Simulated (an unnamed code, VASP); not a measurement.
# Cross-check of RbCl between VASP and the unnamed code

One calculation is typed for both programs; each brings its own data sets. How far apart do they land? The cell is taken from a series of runs on this material, whose earlier steps may have relaxed, scaled, displaced or heated it; both programs get it as it stands.

Calculated with the unnamed code; plane waves, with VASP 6.6.1 beside it; PBE.

## Step 1: Starting point

Symmetry: Fm-3m, No. 225, cubic system. Conventional cell: a = 6.697 Å, b = 6.697 Å, c = 6.697 Å, α = 90.00°, β = 90.00°, γ = 90.00°. Rb has 6 Cl at 3.35 Å nearest. Cl has 6 Rb at 3.35 Å nearest. Farther neighbours and most contacts between anions are not listed.

Structure file:

```xyz
2
Lattice="-3.3485 0.0000 3.3485 0.0000 3.3485 3.3485 -3.3485 3.3485 0.0000" Properties=species:S:1:pos:R:3 pbc="T T T"
Rb    0.0000    0.0000    0.0000
Cl   -3.3485    3.3485    3.3485
```

## Step 2: VASP: zone-centre phonons, PBE

Second derivatives magnify differences that forces hide, and they need a tight electronic threshold.

Lines of VASP's logs that name or quote its potential files are left out.

INCAR

```
SYSTEM = RbCl
PREC = Accurate
ENCUT = 500
EDIFF = 1E-08
NELM = 120
ISMEAR = 0
SIGMA = 0.01
LREAL = .FALSE.
ALGO = Normal
GGA = PE
NBANDS = 14
LORBIT = 11
LWAVE = .FALSE.
LCHARG = .FALSE.
ISIF = 2
IBRION = 8
LEPSILON = .TRUE.
LASPH = .TRUE.
GGA_COMPAT = .FALSE.
EFERMI = MIDGAP
KPAR = 2
```

POSCAR

```
RbCl
1.0
   -3.3484653250      0.0000000000      3.3484653250
    0.0000000000      3.3484653250      3.3484653250
   -3.3484653250      3.3484653250      0.0000000000
Rb Cl
1 1
Direct
    0.0000000000      0.0000000000      0.0000000000
    0.5000000000      0.5000000000      0.5000000000
```

KPOINTS

```
Automatic mesh
0
Gamma
6 6 6
0 0 0
```

PAW data sets: Rb_sv and Cl (PBE family, release 64).

Command:

```sh
mpirun -np 2 vasp_std
```

Numbers of over 12 decimals in the logs are rounded to 6 here.

What it wrote:

```text
[banner, memory and clock lines left out]
running    2 mpi-ranks, on    1 nodes
 distrk:  each k-point on    1 cores,    2 groups
 distr:  one band on    1 cores,    1 groups

 POSCAR found type information on POSCAR RbCl
 POSCAR found :  2 types and       2 ions
 LDA part: xc-table for (Slater+PW92), standard interpolation
 POSCAR, INCAR and KPOINTS ok, starting setup
 FFT: planning ... GRIDC
 FFT: planning ... GRID_SOFT
 FFT: planning ... GRID
 WAVECAR not read
 entering main loop
       N       E                     dE             d eps       ncg     rms          rms(c)
DAV:   1     0.859289863698E+02    0.85929E+02   -0.69902E+03   448   0.980E+02
DAV:   2    -0.546265067875E+00   -0.86475E+02   -0.78843E+02   652   0.175E+02
DAV:   3    -0.688175781380E+01   -0.63355E+01   -0.62951E+01   574   0.492E+01
DAV:   4    -0.705303750703E+01   -0.17128E+00   -0.17124E+00   676   0.817E+00
DAV:   5    -0.705607652574E+01   -0.30390E-02   -0.30389E-02   588   0.770E-01    0.298E+00
DAV:   6    -0.668384800438E+01    0.37223E+00   -0.56693E-01   544   0.368E+00    0.228E+00
DAV:   7    -0.665933151816E+01    0.24516E-01   -0.13743E-01   580   0.194E+00    0.138E+00
DAV:   8    -0.667375711334E+01   -0.14426E-01   -0.19280E-02   552   0.881E-01    0.179E-01
DAV:   9    -0.667522357686E+01   -0.14665E-02   -0.22436E-03   568   0.255E-01    0.106E-01
DAV:  10    -0.667580624966E+01   -0.58267E-03   -0.49656E-04   472   0.153E-01    0.150E-02
DAV:  11    -0.667582696448E+01   -0.20715E-04   -0.33161E-05   550   0.379E-02    0.113E-02
DAV:  12    -0.667583360709E+01   -0.66426E-05   -0.16850E-05   472   0.250E-02    0.533E-03
DAV:  13    -0.667583342728E+01    0.17980E-06   -0.33295E-07   608   0.386E-03    0.208E-03
DAV:  14    -0.667583341510E+01    0.12184E-07   -0.16961E-07   484   0.264E-03    0.328E-04
DAV:  15    -0.667583338887E+01    0.26227E-07   -0.66959E-09   456   0.577E-04    0.185E-04
DAV:  16    -0.667583338814E+01    0.72941E-09   -0.99702E-10   278   0.252E-04
   1 F= -.66758334E+01 E0= -.66758334E+01  d E =0.000000E+00
 Linear response reoptimize wavefunctions to high precision
DAV:   1    -0.667583339424E+01   -0.61013E-08   -0.37245E-10   404   0.132E-04
DAV:   2    -0.667583339434E+01   -0.10004E-09   -0.48407E-11   248   0.494E-05
DAV:   3    -0.667583339428E+01    0.66848E-10   -0.14935E-11   254   0.214E-05
 Linear response G [H, r] |phi>, progress :
  Direction:   1
       N       E                     dE             d eps       ncg     rms
RMM:   1    -0.527718082460E+02   -0.52772E+02    0.33333E+02   883   0.858E+01
RMM:   2    -0.546621830228E+02   -0.18904E+01   -0.55417E+00   873   0.154E+01
RMM:   3    -0.548429114379E+02   -0.18073E+00   -0.87052E-01   958   0.355E+00
RMM:   4    -0.548713476538E+02   -0.28436E-01   -0.20562E-01  1015   0.129E+00
RMM:   5    -0.548750466110E+02   -0.36990E-02   -0.61090E-02  1010   0.537E-01
RMM:   6    -0.548758132483E+02   -0.76664E-03   -0.20782E-02  1041   0.261E-01
RMM:   7    -0.548761807885E+02   -0.36754E-03    0.33835E-03  1079   0.120E-01
RMM:   8    -0.548762691185E+02   -0.88330E-04   -0.12744E-03  1019   0.502E-02
RMM:   9    -0.548762816932E+02   -0.12575E-04    0.20588E-04  1019   0.232E-02
RMM:  10    -0.548762852516E+02   -0.35584E-05    0.22081E-04   989   0.121E-02
RMM:  11    -0.548762863581E+02   -0.11065E-05    0.20381E-04   951   0.682E-03
RMM:  12    -0.548762859229E+02    0.43528E-06   -0.57803E-05   849   0.399E-03
RMM:  13    -0.548762868502E+02   -0.92731E-06   -0.58469E-05   709   0.264E-03
RMM:  14    -0.548762868727E+02   -0.22577E-07    0.64965E-05   570   0.193E-03
RMM:  15    -0.548762870269E+02   -0.15416E-06    0.12932E-05   525   0.156E-03
RMM:  16    -0.548762870090E+02    0.17888E-07   -0.27832E-05   512   0.135E-03
RMM:  17    -0.548762870391E+02   -0.30098E-07    0.12198E-05   477   0.122E-03
RMM:  18    -0.548762870341E+02    0.50583E-08   -0.25623E-05   445   0.115E-03
RMM:  19    -0.548762870637E+02   -0.29675E-07   -0.37715E-06   420   0.110E-03
RMM:  20    -0.548762870371E+02    0.26620E-07   -0.26214E-05   410   0.108E-03
RMM:  21    -0.548762870844E+02   -0.47238E-07   -0.89181E-06   394   0.106E-03
 Linear response G [H, r] |phi>, progress :
  Direction:   2
       N       E                     dE             d eps       ncg     rms
RMM:   1    -0.549124084424E+02   -0.54912E+02    0.31588E+02   873   0.863E+01
RMM:   2    -0.567424379169E+02   -0.18300E+01   -0.64287E+00   879   0.160E+01
RMM:   3    -0.569728567011E+02   -0.23042E+00   -0.10605E+00   949   0.379E+00
RMM:   4    -0.570067673371E+02   -0.33911E-01   -0.21136E-01  1011   0.137E+00
RMM:   5    -0.570109992473E+02   -0.42319E-02   -0.54140E-02  1005   0.552E-01
RMM:   6    -0.570120970029E+02   -0.10978E-02   -0.18095E-02  1031   0.258E-01
RMM:   7    -0.570120452308E+02    0.51772E-04   -0.54018E-03  1062   0.119E-01
RMM:   8    -0.570120809675E+02   -0.35737E-04    0.11790E-03  1021   0.511E-02
[...]
RMM:  11    -0.345660487349E+00   -0.11174E-08   -0.11887E-06   649   0.644E-05
RMM:  12    -0.345660487683E+00   -0.33375E-09    0.41728E-08   509   0.451E-05
 change of polarisation eV/A/(eV/A) component  2 :    -0.047     0.691     0.028
 dielectric tensor                  component  2 :    -0.113     2.666     0.069
 Linear response to external field (no local field effect), progress :
  Direction:   3
[...]
N       E                     dE             d eps       ncg     rms          rms(c)
RMM:   1    -0.308471134870E+00   -0.30847E+00   -0.74505E-01  1833   0.277E+00
RMM:   2    -0.315060044316E+00   -0.65889E-02   -0.27262E-02  1675   0.588E-01    0.127E+00
RMM:   3    -0.276638377897E+00    0.38422E-01   -0.72936E-02  1491   0.124E+00    0.605E-01
RMM:   4    -0.286970808217E+00   -0.10332E-01   -0.41842E-02  1532   0.942E-01    0.213E-01
RMM:   5    -0.303650280943E+00   -0.16679E-01   -0.22336E-03  1522   0.311E-01    0.532E-02
RMM:   6    -0.303355328588E+00    0.29495E-03   -0.30934E-04  1828   0.700E-02    0.308E-02
RMM:   7    -0.303961995801E+00   -0.60667E-03   -0.13087E-04  1624   0.472E-02    0.121E-02
RMM:   8    -0.304155753860E+00   -0.19376E-03   -0.41403E-05  1669   0.198E-02    0.378E-03
RMM:   9    -0.304284149155E+00   -0.12840E-03   -0.25806E-05  1822   0.750E-03    0.149E-03
RMM:  10    -0.304287886543E+00   -0.37374E-05   -0.99775E-07  1806   0.361E-03    0.356E-04
RMM:  11    -0.304286676148E+00    0.12104E-05   -0.34429E-06  1904   0.136E-03    0.135E-04
RMM:  12    -0.304286305286E+00    0.37086E-06   -0.17879E-07  1894   0.486E-04    0.653E-05
RMM:  13    -0.304286107666E+00    0.19762E-06   -0.53399E-07  1692   0.169E-04    0.504E-05
RMM:  14    -0.304286081532E+00    0.26134E-07   -0.12488E-07  1526   0.957E-05    0.132E-05
RMM:  15    -0.304286150607E+00   -0.69074E-07   -0.85479E-08   987   0.398E-05    0.643E-06
 change of polarisation eV/A/(eV/A) component  2 :    -0.036     0.532     0.014
 dielectric tensor                  component  2 :    -0.087     2.283     0.035
 Linear response to external field, progress :
  Direction:   3
       N       E                     dE             d eps       ncg     rms          rms(c)
RMM:   1    -0.308541272025E+00   -0.30854E+00   -0.74575E-01  1828   0.277E+00
RMM:   2    -0.315043374753E+00   -0.65021E-02   -0.27162E-02  1677   0.598E-01    0.127E+00
RMM:   3    -0.276622841359E+00    0.38421E-01   -0.72794E-02  1495   0.124E+00    0.605E-01
RMM:   4    -0.286986630626E+00   -0.10364E-01   -0.42240E-02  1530   0.945E-01    0.213E-01
RMM:   5    -0.303692362017E+00   -0.16706E-01   -0.22798E-03  1530   0.313E-01    0.538E-02
RMM:   6    -0.303373986346E+00    0.31838E-03   -0.31655E-04  1844   0.720E-02    0.304E-02
RMM:   7    -0.303953745516E+00   -0.57976E-03   -0.14250E-04  1641   0.460E-02    0.115E-02
RMM:   8    -0.304157800284E+00   -0.20405E-03   -0.45966E-05  1672   0.197E-02    0.351E-03
RMM:   9    -0.304283487327E+00   -0.12569E-03   -0.16283E-05  1839   0.720E-03    0.142E-03
RMM:  10    -0.304287706887E+00   -0.42196E-05   -0.24501E-06  1825   0.358E-03    0.397E-04
RMM:  11    -0.304286475536E+00    0.12314E-05   -0.21646E-06  1923   0.133E-03    0.115E-04
RMM:  12    -0.304286137206E+00    0.33833E-06    0.36726E-07  1906   0.489E-04    0.677E-05
RMM:  13    -0.304286070785E+00    0.66421E-07   -0.55229E-07  1761   0.173E-04    0.423E-05
RMM:  14    -0.304286106738E+00   -0.35953E-07    0.70611E-08  1464   0.860E-05    0.112E-05
RMM:  15    -0.304286142003E+00   -0.35265E-07   -0.71944E-08  1005   0.427E-05    0.658E-06
 change of polarisation eV/A/(eV/A) component  3 :    -0.006    -0.002     0.532
 dielectric tensor                  component  3 :    -0.015    -0.005     2.283
 Linear response DOF=           2
 Linear response progress:
  Degree of freedom:   1/  2
       N       E                     dE             d eps       ncg     rms          rms(c)
RMM:   1    -0.229350455349E+00   -0.22935E+00    0.14576E-01  1468   0.250E+00
RMM:   2    -0.234986164612E+00   -0.56357E-02   -0.19898E-02  1525   0.592E-01    0.265E-02
RMM:   3    -0.236572740216E+00   -0.15866E-02   -0.30950E-03  1781   0.201E-01    0.246E-02
RMM:   4    -0.236703189412E+00   -0.13045E-03   -0.79862E-05  1801   0.333E-02    0.200E-02
RMM:   5    -0.236860309690E+00   -0.15712E-03   -0.13565E-05  1610   0.193E-02    0.136E-03
RMM:   6    -0.236854882514E+00    0.54272E-05   -0.17203E-06  1899   0.507E-03    0.124E-03
RMM:   7    -0.236866285282E+00   -0.11403E-04   -0.29782E-07  1794   0.209E-03    0.587E-04
RMM:   8    -0.236863448579E+00    0.28367E-05    0.51530E-07  1989   0.772E-04    0.123E-04
RMM:   9    -0.236862752266E+00    0.69631E-06    0.21884E-07  2018   0.259E-04    0.313E-05
RMM:  10    -0.236862439797E+00    0.31247E-06   -0.20501E-07  2065   0.877E-05    0.161E-05
RMM:  11    -0.236862478373E+00   -0.38577E-07    0.24803E-08  2048   0.300E-05    0.577E-06
RMM:  12    -0.236862501301E+00   -0.22928E-07   -0.29434E-09  2011   0.117E-05    0.170E-06
RMM:  13    -0.236862509889E+00   -0.85879E-08    0.10670E-09  1894   0.425E-06    0.533E-07
 first order change of Fermi-energy   0.37666E-04
 force on displaced ion       1 direction 1 :  -0.968   0.000   0.000
 Born effective charge ion    1 direction 1 :   1.166   0.000   0.000
 Linear response progress:
  Degree of freedom:   2/  2
       N       E                     dE             d eps       ncg     rms          rms(c)
RMM:   1    -0.200642208429E+00   -0.20064E+00    0.28322E-03  1783   0.217E+00
RMM:   2    -0.199388068430E+00    0.12541E-02   -0.43929E-03  1379   0.341E-01    0.623E-02
RMM:   3    -0.199993608655E+00   -0.60554E-03   -0.25115E-04  1443   0.780E-02    0.282E-02
RMM:   4    -0.200654265545E+00   -0.66066E-03   -0.12499E-04  1445   0.457E-02    0.127E-02
RMM:   5    -0.200673507225E+00   -0.19242E-04   -0.18304E-05  1626   0.170E-02    0.714E-03
RMM:   6    -0.200677677499E+00   -0.41703E-05   -0.23256E-06  1589   0.710E-03    0.281E-03
RMM:   7    -0.200688060503E+00   -0.10383E-04   -0.28082E-06  1708   0.253E-03    0.872E-04
RMM:   8    -0.200681445045E+00    0.66155E-05    0.76927E-06  1666   0.118E-03    0.807E-05
RMM:   9    -0.200683384614E+00   -0.19396E-05   -0.94344E-06  1863   0.406E-04    0.112E-04
RMM:  10    -0.200682907980E+00    0.47663E-06    0.58416E-06  1757   0.165E-04    0.200E-05
RMM:  11    -0.200682912142E+00   -0.41622E-08   -0.25464E-06  1952   0.556E-05    0.180E-05
RMM:  12    -0.200682901455E+00    0.10687E-07    0.13890E-07  1830   0.238E-05    0.321E-06
RMM:  13    -0.200682871415E+00    0.30040E-07   -0.39377E-07  1891   0.856E-06    0.281E-06
RMM:  14    -0.200682874616E+00   -0.32009E-08    0.22534E-08  1686   0.300E-06    0.193E-06
 first order change of Fermi-energy  -0.42364E-03
 force on displaced ion       2 direction 1 :  -0.966   0.000   0.000
 Born effective charge ion    2 direction 1 :  -1.166   0.000   0.000
 Born effective charges drift removed
 Linear response finished
```

OUTCAR, selected parts (step 2):

```text
ion  position               nearest neighbor table
   1  0.000  0.000  0.000-   2 3.35   2 3.35   2 3.35   2 3.35   2 3.35   2 3.35
   2  0.500  0.500  0.500-   1 3.35   1 3.35   1 3.35   1 3.35   1 3.35   1 3.35

  LATTYP: Found a face centered cubic cell.
 ALAT       =     6.6969306500

 Subroutine GETGRP returns: Found 48 space group operations
 (whereof 48 operations were pure point group operations)

The static configuration has the point symmetry O_h .

 Found     16 irreducible k-points:

   k-points           NKPTS =     16   k-points in BZ     NKDIM =     16   number of bands    NBANDS=     14

   dimension x,y,z NGX =    36 NGY =   36 NGZ =   36
   dimension x,y,z NGXF=    72 NGYF=   72 NGZF=   72

   ENCUT  =  500.0 eV  36.75 Ry    6.06 a.u.   8.63  8.63  8.63*2*pi/ulx,y,z

   NELECT =      16.0000    total number of electrons

 k-points in reciprocal lattice and weights: Automatic mesh
   0.00000000  0.00000000  0.00000000       0.005
   0.16666667  0.00000000  0.00000000       0.037
   0.33333333  0.00000000  0.00000000       0.037
   0.50000000  0.00000000  0.00000000       0.019
   0.16666667  0.16666667  0.00000000       0.028
   0.33333333  0.16666667  0.00000000       0.111
   0.50000000  0.16666667  0.00000000       0.111
  -0.33333333  0.16666667  0.00000000       0.111
  -0.16666667  0.16666667  0.00000000       0.056
[...]
-0.33333333  0.33333333  0.16666667       0.111
  -0.33333333  0.50000000  0.16666667       0.056

 average (electrostatic) potential at core
       1 -38.4131       2 -94.5103

  Total        0.0035317      0.0035317      0.0035317      0.0000000     -0.0000000     -0.0000000
  in kB        0.0753566      0.0753566      0.0753566      0.0000000     -0.0000000     -0.0000000
  external PRESSURE =       0.0753566 kB  Pullay stress =       0.0000000 kB

  energy-cutoff  :      500.00
  volume of cell :       75.09
      direct lattice vectors                 reciprocal lattice vectors
    -3.348465325  0.000000000  3.348465325    -0.149322138 -0.149322138  0.149322138
     0.000000000  3.348465325  3.348465325     0.149322138  0.149322138  0.149322138
    -3.348465325  3.348465325  0.000000000    -0.149322138  0.149322138 -0.149322138

 POSITION                                       TOTAL-FORCE (eV/Angst)
 -----------------------------------------------------------------------------------
      0.00000      0.00000      0.00000        -0.000000     -0.000000      0.000000
     -3.34847      3.34847      3.34847         0.000000      0.000000     -0.000000
 -----------------------------------------------------------------------------------
    total drift:                               -0.000000      0.000000      0.000000

 MACROSCOPIC STATIC DIELECTRIC TENSOR (including local field effects in DFT)
 ------------------------------------------------------
           2.282997     0.000000     0.000000
           0.000000     2.282997     0.000000
           0.000000    -0.000000     2.282997
 ------------------------------------------------------

 PIEZOELECTRIC TENSOR (including local field effects)  for field in x, y, z        (C/m^2)
          XX          YY          ZZ          XY          YZ          ZX
  --------------------------------------------------------------------------------
  x     0.00000     0.00000     0.00000     0.00000     0.00000     0.00000
  y     0.00000     0.00000     0.00000     0.00000     0.00000     0.00000
  z     0.00000     0.00000     0.00000     0.00000     0.00000     0.00000

 BORN EFFECTIVE CHARGES (including local field effects) (in |e|, cummulative output)
 ---------------------------------------------------------------------------------
 ion    1
    1     1.16598     0.00000     0.00000
    2     0.00000     1.16598     0.00000
    3     0.00000     0.00000     1.16598
 ion    2
    1    -1.16598     0.00000     0.00000
    2     0.00000    -1.16598     0.00000
    3     0.00000     0.00000    -1.16598

 Eigenvectors and eigenvalues of the dynamical matrix
 ----------------------------------------------------

   1 f  =    3.070736 THz    19.294001 2PiTHz  102.428714 cm-1    12.699536 meV
             X         Y         Z           dx          dy          dz
      0.000000  0.000000  0.000000     0.000000    0.541930    0.000000
     -3.348465  3.348465  3.348465     0.000000   -0.840424    0.000000

   2 f  =    3.070736 THz    19.294001 2PiTHz  102.428714 cm-1    12.699536 meV
             X         Y         Z           dx          dy          dz
      0.000000  0.000000  0.000000    -0.541930    0.000000    0.000000
     -3.348465  3.348465  3.348465     0.840424    0.000000    0.000000

   3 f  =    3.070736 THz    19.294001 2PiTHz  102.428714 cm-1    12.699536 meV
             X         Y         Z           dx          dy          dz
      0.000000  0.000000  0.000000     0.000000    0.000000   -0.541930
     -3.348465  3.348465  3.348465     0.000000    0.000000    0.840424

   4 f/i=    0.001673 THz     0.010513 2PiTHz    0.055812 cm-1     0.006920 meV
             X         Y         Z           dx          dy          dz
      0.000000  0.000000  0.000000     0.840424    0.000000    0.000000
     -3.348465  3.348465  3.348465     0.541930    0.000000    0.000000

   5 f/i=    0.001673 THz     0.010513 2PiTHz    0.055812 cm-1     0.006920 meV
             X         Y         Z           dx          dy          dz
      0.000000  0.000000  0.000000     0.000000   -0.840424    0.000000
     -3.348465  3.348465  3.348465     0.000000   -0.541930    0.000000

   6 f/i=    0.001673 THz     0.010513 2PiTHz    0.055812 cm-1     0.006920 meV
             X         Y         Z           dx          dy          dz
      0.000000  0.000000  0.000000     0.000000    0.000000    0.840424
     -3.348465  3.348465  3.348465     0.000000    0.000000    0.541930

 MACROSCOPIC STATIC DIELECTRIC TENSOR IONIC CONTRIBUTION
 ------------------------------------------------------
           3.387115     0.000000     0.000000
           0.000000     3.387115     0.000000
           0.000000     0.000000     3.387115
 ------------------------------------------------------

 ELASTIC MODULI CONTR FROM IONIC RELAXATION (kBar)
 Direction    XX          YY          ZZ          XY          YZ          ZX
 --------------------------------------------------------------------------------
 XX           0.0000      0.0000      0.0000      0.0000      0.0000      0.0000
 YY           0.0000      0.0000      0.0000      0.0000      0.0000      0.0000
 ZZ           0.0000      0.0000      0.0000      0.0000      0.0000      0.0000
 XY           0.0000      0.0000      0.0000      0.0000      0.0000      0.0000
 YZ           0.0000      0.0000      0.0000      0.0000      0.0000      0.0000
 ZX           0.0000      0.0000      0.0000      0.0000      0.0000      0.0000
 --------------------------------------------------------------------------------

 PIEZOELECTRIC TENSOR IONIC CONTR  for field in x, y, z        (C/m^2)
          XX          YY          ZZ          XY          YZ          ZX
  --------------------------------------------------------------------------------
  x     0.00000     0.00000     0.00000     0.00000     0.00000     0.00000
  y     0.00000     0.00000     0.00000     0.00000     0.00000     0.00000
  z     0.00000     0.00000     0.00000     0.00000     0.00000     0.00000
```

(Continued in part 2 of 2.)

[Lines on the potential files, build, host, timing and source positions are cut from VASP's logs without a mark.]

[Logs are printed without paths, hosts, clocks, repeated set-up lines and the standing remarks that a program may print on its own settings, such as how far it seeks lower states.]

[Hosts, paths, dates, database ids (printed as entryN), source tags and the programs' standing remarks are cut or masked in the printed files.]

[VASP runs that did not converge can be left out without a line of their own.]
